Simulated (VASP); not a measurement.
# LaTl (Pm-3m) in VASP: further runs

Runs on LaTl. Level: PBEsol. Tasks: single point.

Everything below comes from runs of VASP 6.6.1. Logs are shortened: lines on timing, memory, paths and dates and some standing lists are left out, and cuts for length are marked.

## (1) The undisturbed crystal

Symmetry: Pm-3m, No. 221, cubic system. The conventional cell has a = 3.936 Å, b = 3.936 Å, c = 3.936 Å, α = 90.00°, β = 90.00°, γ = 90.00°. La (site symmetry m-3m) has 8 Tl at 3.41 Å as nearest neighbours. Tl (site symmetry m-3m) has 8 La at 3.41 Å as nearest neighbours.

## (2) Single point, PBEsol (volume scaled by 0.94)

The input, INCAR:

```
SYSTEM = LaTl
PREC     = Accurate       ! precision mode
ENCUT    = 520            ! plane-wave cutoff, eV
EDIFF    = 1E-6           ! SCF threshold, eV
ISMEAR   = -1             ! smearing method
SIGMA    = 0.05           ! smearing width, eV
LREAL    = .FALSE.        ! projectors in reciprocal space
LASPH    = .TRUE.         ! aspherical terms in the spheres
NELM     = 100            ! most SCF steps
ALGO     = Normal         ! electronic algorithm
ISIF     = 2              ! what is computed and relaxed
LWAVE    = .FALSE.        ! write WAVECAR
LCHARG   = .TRUE.         ! write CHGCAR
GGA      = PS             ! functional
LELF     = .TRUE.         ! ELF
LVHAR    = .TRUE.       
NBANDS   = 19             ! bands
```

The input, KPOINTS:

```
regular mesh
0
G
  10 10 10
  0 0 0
```

The input, POSCAR:

```
LaTl
1.0
    3.8556509239      0.0000000000      0.0000000000
    0.0000000000      3.8556509239      0.0000000000
    0.0000000000      0.0000000000      3.8556509239
La Tl
1 1
Direct
    0.0000000000      0.0000000000      0.0000000000
    0.5000000000      0.5000000000      0.5000000000
```

Potentials or basis: VASP PAW PBE potentials, release 64 (La, Tl_d).

Launch:

```console
cat potpaw_PBE.64/La/POTCAR potpaw_PBE.64/Tl_d/POTCAR > POTCAR
mpirun -np 1 vasp_std > vasp.out
```

OUTCAR:

```text
SYSTEM = LaTl
   PREC = Accurate
   ENCUT = 520
   EDIFF = 1E-6
   ISMEAR = -1
   LREAL = .FALSE.
   LASPH = .TRUE.
   NELM = 100
   ISIF = 2
   GGA = PS

 ion  position               nearest neighbor table
   1  0.000  0.000  0.000-   2 3.34   2 3.34   2 3.34   2 3.34   2 3.34   2 3.34   2 3.34   2 3.34

   2  0.500  0.500  0.500-   1 3.34   1 3.34   1 3.34   1 3.34   1 3.34   1 3.34   1 3.34   1 3.34

  LATTYP: Found a simple cubic cell.
 ALAT       =     3.8556509239

  Lattice vectors:

 A1 = (   3.8556509239,   0.0000000000,   0.0000000000)
 A2 = (   0.0000000000,   3.8556509239,   0.0000000000)
 A3 = (   0.0000000000,   0.0000000000,   3.8556509239)

Analysis of symmetry for initial positions (statically):
=====================================================================
 Subroutine PRICEL returns:
 Original cell was already a primitive cell.

 Routine SETGRP: Setting up the symmetry group for a
 simple cubic supercell.

 Subroutine GETGRP returns: Found 48 space group operations
 (whereof 48 operations were pure point group operations)
 out of a pool of 48 trial point group operations.

The static configuration has the point symmetry O_h .

Analysis of symmetry for dynamics (positions and initial velocities):
=====================================================================
 Subroutine PRICEL returns:
 Original cell was already a primitive cell.

 Routine SETGRP: Setting up the symmetry group for a
 simple cubic supercell.

 Subroutine GETGRP returns: Found 48 space group operations
 (whereof 48 operations were pure point group operations)
 out of a pool of 48 trial point group operations.

The dynamic configuration has the point symmetry O_h .

 Subroutine INISYM returns: Found 48 space group operations
 (whereof 48 operations are pure point group operations),
 and found     1 'primitive' translations

----------------------------------------------------------------------------------------

                                     Primitive cell

  volume of cell :      57.3183

  direct lattice vectors                    reciprocal lattice vectors
     3.855650924  0.000000000  0.000000000     0.259359579  0.000000000  0.000000000
     0.000000000  3.855650924  0.000000000     0.000000000  0.259359579  0.000000000
     0.000000000  0.000000000  3.855650924     0.000000000  0.000000000  0.259359579

  length of vectors
     3.855650924  3.855650924  3.855650924     0.259359579  0.259359579  0.259359579

  position of ions in fractional coordinates (direct lattice)
     0.000000000  0.000000000  0.000000000
     0.500000000  0.500000000  0.500000000

  ion indices of the primitive-cell ions
   primitive index   ion index
                 1           1
                 2           2

----------------------------------------------------------------------------------------

 KPOINTS: regular mesh

Automatic generation of k-mesh.
 Grid dimensions read from file:
 generate k-points for:   10   10   10

 Generating k-lattice:

  Cartesian coordinates                     Fractional coordinates (reciprocal lattice)
     0.025935958  0.000000000  0.000000000     0.100000000  0.000000000  0.000000000
     0.000000000  0.025935958  0.000000000     0.000000000  0.100000000  0.000000000
     0.000000000  0.000000000  0.025935958     0.000000000  0.000000000  0.100000000

  Length of vectors
     0.025935958  0.025935958  0.025935958

  Shift w.r.t. Gamma in fractional coordinates (k-lattice)
     0.000000000  0.000000000  0.000000000

 Subroutine IBZKPT returns following result:
 ===========================================

 Found     56 irreducible k-points:

 Following reciprocal coordinates:
            Coordinates               Weight
  0.000000  0.000000  0.000000      1.000000
  0.100000  0.000000  0.000000      6.000000
  0.200000  0.000000  0.000000      6.000000
  0.300000  0.000000  0.000000      6.000000
  0.400000  0.000000  0.000000      6.000000
  0.500000  0.000000  0.000000      3.000000
[... 16 lines left out ...]
  0.200000  0.100000  0.100000     24.000000
  0.300000  0.100000  0.100000     24.000000
 [... further k-points ...]
   k-points           NKPTS =     56   k-points in BZ     NKDIM =     56   number of bands    NBANDS=     19
   number of dos      NEDOS =    301   number of ions     NIONS =      2
   total plane-waves  NPLWV =  27000
   dimension x,y,z NGX =    30 NGY =   30 NGZ =   30
   dimension x,y,z NGXF=    60 NGYF=   60 NGZF=   60
   ions per type =               1   1
   NGX,Y,Z   is equivalent  to a cutoff of  12.94, 12.94, 12.94 a.u.
   NGXF,Y,Z  is equivalent  to a cutoff of  25.87, 25.87, 25.87 a.u.
 SYSTEM =  LaTl
   PREC   = accura    normal or accurate (medium, high low for compatibility)
   ISTART =      0    job   : 0-new  1-cont  2-samecut
   ICHARG =      2    charge: 1-file 2-atom 10-const
   ISPIN  =      1    spin polarized calculation?
   LNONCOLLINEAR =      F non collinear calculations
   LSORBIT =      F    spin-orbit coupling
   LASPH  =      T    aspherical Exc in radial PAW
   ENCUT  =  520.0 eV  38.22 Ry    6.18 a.u.   7.17  7.17  7.17*2*pi/ulx,y,z
   NELM   =    100;   NELMIN=  2; NELMDL= -5     # of ELM steps
   EDIFF  = 0.1E-05   stopping-criterion for ELM
   LREAL  =      F    real-space projection
   EDIFFG = 0.1E-04   stopping-criterion for IOM
   NSW    =      0    number of steps for IOM
   IBRION =     -1    ionic relax: 0-MD 1-quasi-New 2-CG
   NFREE  =      0    steps in history (QN), initial steepest desc. (CG)
   ISIF   =      2    stress and relaxation
   ISYM   =      2    0-nonsym 1-usesym 2-fastsym
   POTIM  = 0.5000    time-step for ionic-motion
   TEBEG  =    0.0;   TEEND  =   0.0 temperature during run
   PSTRESS=    0.0 pullay stress
   NELECT =      24.0000    total number of electrons
   NUPDOWN=      -1.0000    fix difference up-down
   EMIN   =  10.00;   EMAX   =-10.00  energy-range for DOS
   EFERMI =   0.00;   METHOD = LEGACY
   ISMEAR =    -1;   SIGMA  =   0.05  broadening in eV -4-tet -1-fermi 0-gaus
   EFERMI_NEDOS =   21; number of points for ismear=-14 and -15
   IALGO  =     38    algorithm
   IMIX   =      4    mixing-type and parameters
     AMIX     =   0.40;   BMIX     =  1.00
     AMIX_MAG =   1.60;   BMIX_MAG =  1.00
  volume/ion in A,a.u.               =      28.66       193.40
  Fermi-wavevector in a.u.,A,eV,Ry     =   1.224750  2.314442 20.408918  1.500013
  Thomas-Fermi vector in A             =   2.359813
   LORBIT       =      0    0 simple, 1 ext, 2 COOP (PROOUT), +10 PAW based schemes
   GGA     = PS    functional components
   LHFCALC =     F    Hartree Fock is set to
   AEXX    =    0.0000 exact exchange contribution
   IVDW    =     0    specifies the selected vdW correction
   LEPSILON=     F    determine dielectric tensor
   LRPA    =     F    only Hartree local field effects (RPA)
 non-spin polarized calculation
  energy-cutoff  :      520.00
  volume of cell :       57.32
 maximum number of plane-waves:      1568
 NGX is ok and might be reduce to    30
   NGX = 15   NGY = 15   NGZ = 15

 number of electron      23.9999998 magnetization

 Free energy of the ion-electron system (eV)
  ---------------------------------------------------
  ext. energy  EPLUGINS =         0.00000000
  ---------------------------------------------------
  free energy    TOTEN  =        -8.88785405 eV

  energy without entropy =       -8.87417805  energy(sigma->0) =       -8.88101605

 E-fermi :   8.5603     XC(G=0): -10.6143

 val. band max:        8.5553847811   @ k =   0.4000   0.1000   0.1000
 cond. band min:       8.5985641890   @ k =   0.5000   0.1000   0.0000
 fundamental gap:      0.0431794079
 Fermi energy:         8.5603478107

 k-point     1 :       0.0000    0.0000    0.0000
  band No.  band energies     occupation
      1     -24.1978      2.00000
      2      -7.6652      2.00000
      3      -7.6652      2.00000
      4      -7.6652      2.00000
      5      -2.8926      2.00000
      6      -2.8926      2.00000
[... 11 lines left out ...]
     18      10.5211      0.00000
     19      10.7478      0.00000

 k-point     2 :       0.1000    0.0000    0.0000
  band No.  band energies     occupation
      1     -24.1927      2.00000
      2      -7.7452      2.00000
      3      -7.6626      2.00000
      4      -7.6626      2.00000
      5      -2.8892      2.00000
      6      -2.8651      2.00000
[... 11 lines left out ...]
     18      10.5286      0.00000
     19      10.7476      0.00000

 k-point     3 :       0.2000    0.0000    0.0000
  band No.  band energies     occupation
      1     -24.1795      2.00000
      2      -7.9456      2.00000
      3      -7.6560      2.00000
      4      -7.6560      2.00000
      5      -2.8800      2.00000
      6      -2.7934      2.00000
[... 11 lines left out ...]
     18      10.5542      0.00000
     19      10.7471      0.00000

 k-point     4 :       0.3000    0.0000    0.0000
  band No.  band energies     occupation
      1     -24.1631      2.00000
      2      -8.1775      2.00000
      3      -7.6479      2.00000
      4      -7.6479      2.00000
      5      -2.8687      2.00000
      6      -2.7056      2.00000
[... 11 lines left out ...]
     18      10.5909      0.00000
     19      10.7466      0.00000

 k-point     5 :       0.4000    0.0000    0.0000
  band No.  band energies     occupation
      1     -24.1497      2.00000
      2      -8.3543      2.00000
      3      -7.6413      2.00000
      4      -7.6413      2.00000
      5      -2.8595      2.00000
      6      -2.6954      2.00000
[... 11 lines left out ...]
     18      10.6210      0.00000
     19      10.7463      0.00000

 k-point     6 :       0.5000    0.0000    0.0000
  band No.  band energies     occupation
      1     -24.1445      2.00000
      2      -8.4196      2.00000
      3      -7.6389      2.00000
      4      -7.6389      2.00000
      5      -2.8560      2.00000
      6      -2.6940      2.00000
[... 11 lines left out ...]
     18      10.6321      0.00000
     19      10.7461      0.00000

 k-point     7 :       0.1000    0.1000    0.0000
  band No.  band energies     occupation
      1     -24.1877      2.00000
      2      -7.7567      2.00000
      3      -7.7246      2.00000
      4      -7.6594      2.00000
      5      -2.8744      2.00000
      6      -2.8501      2.00000
[... 11 lines left out ...]
     18      10.5352      0.00000
     19      10.7471      0.00000

 k-point     8 :       0.2000    0.1000    0.0000
  band No.  band energies     occupation
      1     -24.1746      2.00000
      2      -7.9395      2.00000
      3      -7.7260      2.00000
      4      -7.6509      2.00000
      5      -2.8625      2.00000
      6      -2.7846      2.00000
[... 256 lines left out ...]
 k-point    20 :       0.5000    0.4000    0.0000
  band No.  band energies     occupation
      1     -24.1012      2.00000
      2      -8.2477      2.00000
      3      -8.1757      2.00000
      4      -7.5419      2.00000
      5      -2.8576      2.00000
      6      -2.7935      2.00000
[... 11 lines left out ...]
     18      10.8903      0.00000
     19      10.8956      0.00000

 k-point    21 :       0.5000    0.5000    0.0000
  band No.  band energies     occupation
      1     -24.0966      2.00000
      2      -8.2288      2.00000
      3      -8.2288      2.00000
      4      -7.5314      2.00000
      5      -2.8745      2.00000
      6      -2.8037      2.00000
[... 11 lines left out ...]
     18      10.9089      0.00000
     19      10.9156      0.00000

 k-point    22 :       0.1000    0.1000    0.1000
  band No.  band energies     occupation
      1     -24.1828      2.00000
      2      -7.7636      2.00000
      3      -7.7219      2.00000
      4      -7.7219      2.00000
      5      -2.8481      2.00000
      6      -2.8481      2.00000
[... 11 lines left out ...]
     18      10.5514      0.00000
     19      10.7448      0.00000

 k-point    23 :       0.2000    0.1000    0.1000
  band No.  band energies     occupation
      1     -24.1698      2.00000
      2      -7.9325      2.00000
      3      -7.7266      2.00000
      4      -7.7146      2.00000
      5      -2.8425      2.00000
      6      -2.7804      2.00000
[... 11 lines left out ...]
     18      10.5776      0.00000
     19      10.7409      0.00000

 k-point    24 :       0.3000    0.1000    0.1000
  band No.  band energies     occupation
      1     -24.1536      2.00000
      2      -8.1532      2.00000
      3      -7.7067      2.00000
      4      -7.7057      2.00000
      5      -2.8350      2.00000
      6      -2.7390      2.00000
[... 11 lines left out ...]
     18      10.6161      0.00000
     19      10.7444      0.00000

 [... further k-points ...]
[... 5 lines left out ...]
  --------------------------------------------------------------------------------------
  -------------------------------------------------------------------------------------
  Total        1.0376790      1.0376790      1.0376790     -0.0000000      0.0000000     -0.0000000
  in kB       29.0055092     29.0055092     29.0055092     -0.0000000      0.0000000     -0.0000000
  external PRESSURE =      29.0055092 kB  Pullay stress =       0.0000000 kB

 VOLUME and BASIS-vectors are now :
 -----------------------------------------------------------------------------
  energy-cutoff  :      520.00
  volume of cell :       57.32
      direct lattice vectors                 reciprocal lattice vectors
     3.855650924  0.000000000  0.000000000     0.259359579  0.000000000  0.000000000
     0.000000000  3.855650924  0.000000000     0.000000000  0.259359579  0.000000000
     0.000000000  0.000000000  3.855650924     0.000000000  0.000000000  0.259359579

 POSITION                                       TOTAL-FORCE (eV/Angst)
 -----------------------------------------------------------------------------------
      0.00000      0.00000      0.00000         0.000000      0.000000      0.000000
      1.92783      1.92783      1.92783         0.000000      0.000000      0.000000
 -----------------------------------------------------------------------------------
    total drift:                                0.000000      0.000000      0.000000

  FREE ENERGIE OF THE ION-ELECTRON SYSTEM (eV)
  ---------------------------------------------------
  free  energy   TOTEN  =        -8.8878540540 eV

  energy  without entropy=       -8.8741780473  energy(sigma->0) =       -8.88101605
```

It took 56 s on 1 thread of Intel Xeon Platinum 8375C at 2.90GHz (Ice Lake), shared host; peak memory 0.23 GiB.

Results:

```
Free energy            : -8.8879 eV
Pressure               : 2.9 GPa
Band gap on the k mesh : none (metal or under the smearing width)
```

Levels at points of the mesh, in eV from the Fermi level:
| k point | band 10 | band 11 | band 12 | band 13 | band 14 | band 15 |
| --- | --- | --- | --- | --- | --- | --- |
| (0.00, 0.00, 0.00) | -8.20 | -0.30 | -0.30 | 1.64 | 1.64 | 1.64 |
| (0.50, 0.00, 0.00) | -6.02 | -3.22 | -0.10 | 0.57 | 0.57 | 1.76 |
| (0.50, 0.50, 0.00) | -6.44 | -0.36 | -0.36 | 0.31 | 1.68 | 1.92 |
| (0.50, 0.50, 0.50) | -4.67 | -2.63 | -2.63 | -2.63 | 2.00 | 2.00 |

Caveat: the PAW data sets were made with another functional, which shifts forces and pressure a little. Spin-orbit coupling is left out, which matters for the levels of La, Tl.

## (3) Single point, PBEsol (volume scaled by 0.98)

The input, INCAR:

```
  PREC = Accurate
  ENCUT = 520
  EDIFF = 1E-7
  ISMEAR = -1
  SIGMA = 0.05
  LREAL = False
  LASPH = True
  NELM = 80
  ALGO = Normal
  ISIF = 2
  LWAVE = False
  LCHARG = False
  GGA = PS
  NBANDS = 19
```

The input, KPOINTS:

```
regular mesh
0
Gamma
  10 10 10
```

The input, POSCAR:

```
LaTl
1.0
    3.9095830967      0.0000000000      0.0000000000
    0.0000000000      3.9095830967      0.0000000000
    0.0000000000      0.0000000000      3.9095830967
La Tl
1 1
Direct
    0.0000000000      0.0000000000      0.0000000000
    0.5000000000      0.5000000000      0.5000000000
```

Potentials or basis: VASP PAW PBE potentials, release 64 (La, Tl_d).

Launch:

```console
cat potpaw_PBE.64/La/POTCAR potpaw_PBE.64/Tl_d/POTCAR > POTCAR
mpirun -np 1 vasp_std > vasp.out
```

It took 62 s on 1 thread of Intel Xeon Platinum 8375C at 2.90GHz (Ice Lake), shared host; peak memory 0.23 GiB.

It converged, with:

```yaml
Free_energy: -8.9127 eV
Pressure: 0.3 GPa
Band_gap_on_the_k_mesh: none (metal or under the smearing width)
```

Levels at points of the mesh, in eV from the Fermi level:
| k point | band 10 | band 11 | band 12 | band 13 | band 14 | band 15 |
| --- | --- | --- | --- | --- | --- | --- |
| (0.00, 0.00, 0.00) | -8.06 | -0.28 | -0.28 | 1.53 | 1.53 | 1.53 |
| (0.50, 0.00, 0.00) | -6.04 | -3.16 | -0.06 | 0.56 | 0.56 | 1.65 |
| (0.50, 0.50, 0.00) | -6.35 | -0.41 | -0.41 | 0.26 | 1.58 | 1.79 |
| (0.50, 0.50, 0.50) | -4.69 | -2.50 | -2.50 | -2.50 | 1.87 | 1.87 |

Caveat: the PAW data sets were made with another functional, which shifts forces and pressure a little. The run has no spin-orbit coupling, so splittings on La, Tl are missing.

(Continued in part 2 of 2.)
